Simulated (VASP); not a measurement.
# Shielding tensors and field gradients of SrHfO3, part 3 of 6

Wanted: the shieldings and field gradients at the nuclei of SrHfO3. The cell has space group P4mm, a computed entry that need not be the common form of this compound. The start is a computed cell from the Materials Project.

VASP 6.6.1, plane waves and PAW; the level of theory is named at each step.

So far. Step 2 (Ground state): The cell has a gap of 3.58 eV on this mesh and a pressure of -7.8 GPa, which holds the misfit of the given cell and coordinates with this functional, and any error of cutoff, mesh and data sets. Spin-orbit coupling is left out, which can shift or reorder these edges. Forces of up to 0.082 eV/Å remain in these settings, with PBE data sets under LDA.

## Step 3: Shielding tensors (continued)

Level of this step: chemical shifts by linear response (GIPAW), LDA; plane waves and PAW (Hf_sv_GW, Sr_sv, O) (VASP).

OUTCAR, selected parts (step 3):

```text
The static configuration has the point symmetry C_4v.

 Found     40 irreducible k-points:

   ENCUT  =  560.0 eV  41.16 Ry    6.42 a.u.   7.98  7.98  8.00*2*pi/ulx,y,z

   NELECT =      40.0000    total number of electrons

  Total       -3.5201791     -3.5201791     -3.4780558      0.0000000      0.0000000      0.0000000
  in kB      -79.4264417    -79.4264417    -78.4760064      0.0000000      0.0000000      0.0000000
  external PRESSURE =     -79.1096299 kB  Pullay stress =       0.0000000 kB

  energy-cutoff  :      560.00
  volume of cell :       71.01
      direct lattice vectors                 reciprocal lattice vectors
     4.138109000  0.000000000  0.000000000     0.241656273  0.000000000  0.000000000
     0.000000000  4.138109000  0.000000000     0.000000000  0.241656273  0.000000000
     0.000000000  0.000000000  4.146736000     0.000000000  0.000000000  0.241153524

 POSITION                                       TOTAL-FORCE (eV/Angst)
 -----------------------------------------------------------------------------------
      0.00000      0.00000      4.11696         0.000000      0.000000     -0.006795
      2.06905      2.06905      2.13481         0.000000     -0.000000      0.082906
      0.00000      0.00000      2.01503         0.000000      0.000000      0.004955
      0.00000      2.06905      4.04397        -0.000000      0.000000     -0.040533
      2.06905      0.00000      4.04397         0.000000      0.000000     -0.040533
 -----------------------------------------------------------------------------------
    total drift:                                0.000000      0.000000     -0.000207

 Electric field gradients after diagonalization (V/A^2)
 (convention: |V_zz| > |V_xx| > |V_yy|)
----------------------------------------------------------------------
 ion       V_xx      V_yy      V_zz     asymmetry (V_yy - V_xx)/ V_zz
----------------------------------------------------------------------
   1      -0.999    -0.999     1.997       0.000
   2      -1.532    -1.532     3.063       0.000
   3       9.351     9.351   -18.702       0.000
   4       9.476     8.433   -17.909       0.058
   5       9.476     8.433   -17.909       0.058
----------------------------------------------------------------------

  ORBITAL MAGNETIC SUSCEPTIBILITY, excluding core contribution
 -------------------------------------------------------------
  Approximate magnetic susceptibility, pGv (10^-6 cm^3/mole)
     1        -38.002732          0.000000         -0.000000
     2          0.000000        -38.002732          0.000000
     3         -0.000000          0.000000        -40.017732
 -------------------------------------------------------------
  Approximate magnetic susceptibility, vGv (10^-6 cm^3/mole)
     1        -37.433310          0.000000          0.000000
     2          0.000000        -37.433310          0.000000
     3         -0.000000          0.000000        -39.705404

  CSA tensor (J. Mason, Solid State Nucl. Magn. Reson. 2, 285 (1993))
  for chemical shielding  (including the isotropic core contribution)

  BDIR labels direction of applied magnetic field (i.e. B0)
  For BDIR==1, B0 along x-axis, etc.
  Induced field listed along cartesian directions for each BDIR
 ------------------------------------------------------------------------------------------
                 EXCLUDING G=0 CONTRIBUTION              INCLUDING G=0 CONTRIBUTION
 ------------------------------------------------------------------------------------------
  ion  BDIR            X           Y           Z                X           Y           Z
          (   iso_shield        span        skew ) (   iso_shield        span        skew )
 ------------------------------------------------------------------------------------------
    1     1    4074.4115      0.0000      0.0000        4085.0577      0.0000      0.0000
          2       0.0000   4074.4115      0.0000           0.0000   4085.0577      0.0000
          3       0.0000      0.0000   4110.6040           0.0000      0.0000   4121.6449
          (    4086.4757     36.1924      1.0000 ) (    4097.2534     36.5872      1.0000 )

    2     1    2951.8127      0.0000      0.0000        2962.4589      0.0000      0.0000
          2       0.0000   2951.8127      0.0000           0.0000   2962.4589      0.0000
          3       0.0000      0.0000   2951.2498           0.0000      0.0000   2962.2907
          (    2951.6250      0.5629     -1.0000 ) (    2962.4028      0.1682     -1.0000 )

    3     1    -183.8975      0.0000      0.0000        -173.2513      0.0000      0.0000
          2       0.0000   -183.8975     -0.0000           0.0000   -173.2513     -0.0000
          3       0.0000      0.0000     63.7767           0.0000      0.0000     74.8177
          (    -101.3394    247.6742      1.0000 ) (     -90.5617    248.0690      1.0000 )

    4     1    -181.1960      0.0000     -0.0000        -170.5499      0.0000     -0.0000
          2       0.0000     57.3310     -0.0000           0.0000     67.9772     -0.0000
          3       0.0000      0.0000   -186.9907           0.0000      0.0000   -175.9498
          (    -103.6186    244.3217      0.9526 ) (     -92.8408    243.9269      0.9557 )

    5     1      57.3310      0.0000     -0.0000          67.9772      0.0000     -0.0000
          2       0.0000   -181.1960      0.0000           0.0000   -170.5499      0.0000
          3       0.0000      0.0000   -186.9907           0.0000      0.0000   -175.9498
          (    -103.6186    244.3217      0.9526 ) (     -92.8408    243.9269      0.9557 )
 ------------------------------------------------------------------------------------------

[... 6 parts as in an earlier step ...]

[... 1 further part left out ...]
```

The atoms bear forces, and field gradients depend strongly on their positions. Spin-orbit coupling is left out, which changes shieldings on and beside heavy atoms by much.

This step gave:

| Quantity | Value |
| --- | --- |
| free energy (TOTEN) | -49.76 eV |
| Fermi energy | 3.347 eV |
| pressure | -7.911 GPa |
| gap on the k-mesh | 3.574 eV |
| least direct gap on the k-mesh | 3.845 eV |

Valence and core; the G = 0 term is that of a spherical sample. NMR shielding, by row:

```csv
atom,isotropic shielding (ppm),span (ppm),skew,isotropic shielding without the G = 0 term (ppm)
Hf1,4097,36.59,1,4086
Sr2,2962,0.1682,-1,2952
O3,-90.56,248.1,1,-101.3
O4,-92.84,243.9,0.9557,-103.6
O5,-92.84,243.9,0.9557,-103.6
```

Ordered as |Vzz| ≥ |Vxx| ≥ |Vyy|, the program's way. Electric field gradients, by row:

```
atom  Vxx (V/Å²)  Vyy (V/Å²)  Vzz (V/Å²)  asymmetry
 Hf1      -0.999      -0.999       1.997          0
 Sr2      -1.532      -1.532       3.063          0
  O3       9.351       9.351       -18.7          0
  O4       9.476       8.433      -17.91      0.058
  O5       9.476       8.433      -17.91      0.058
```

Measured cost of this study's runs, whether or not they are used above (VASP, LDA, SrHfO3, 5 atoms, k-mesh 6×6×6), all on 2 MPI ranks of Intel Xeon 6975P-C (Granite Rapids), shared host:

| run | cutoff | runs | wall time |
| --- | --- | --- | --- |
| SCF | 520 eV | 1 | 13 s |
| NMR shieldings and field gradients | 560 eV | 3 | 4.7 to 14 min each |

(Part 3 of 6 ends here.)

[Lines on the potential files, build, host, timing and source positions are cut from VASP's logs without a mark.]

[Logs are printed without paths, hosts, clocks, repeated set-up lines and the standing remarks that a program may print on its own settings, such as how far it seeks lower states.]

[Hosts, paths, dates, database ids (printed as entryN), source tags and the programs' standing remarks are cut or masked in the printed files.]
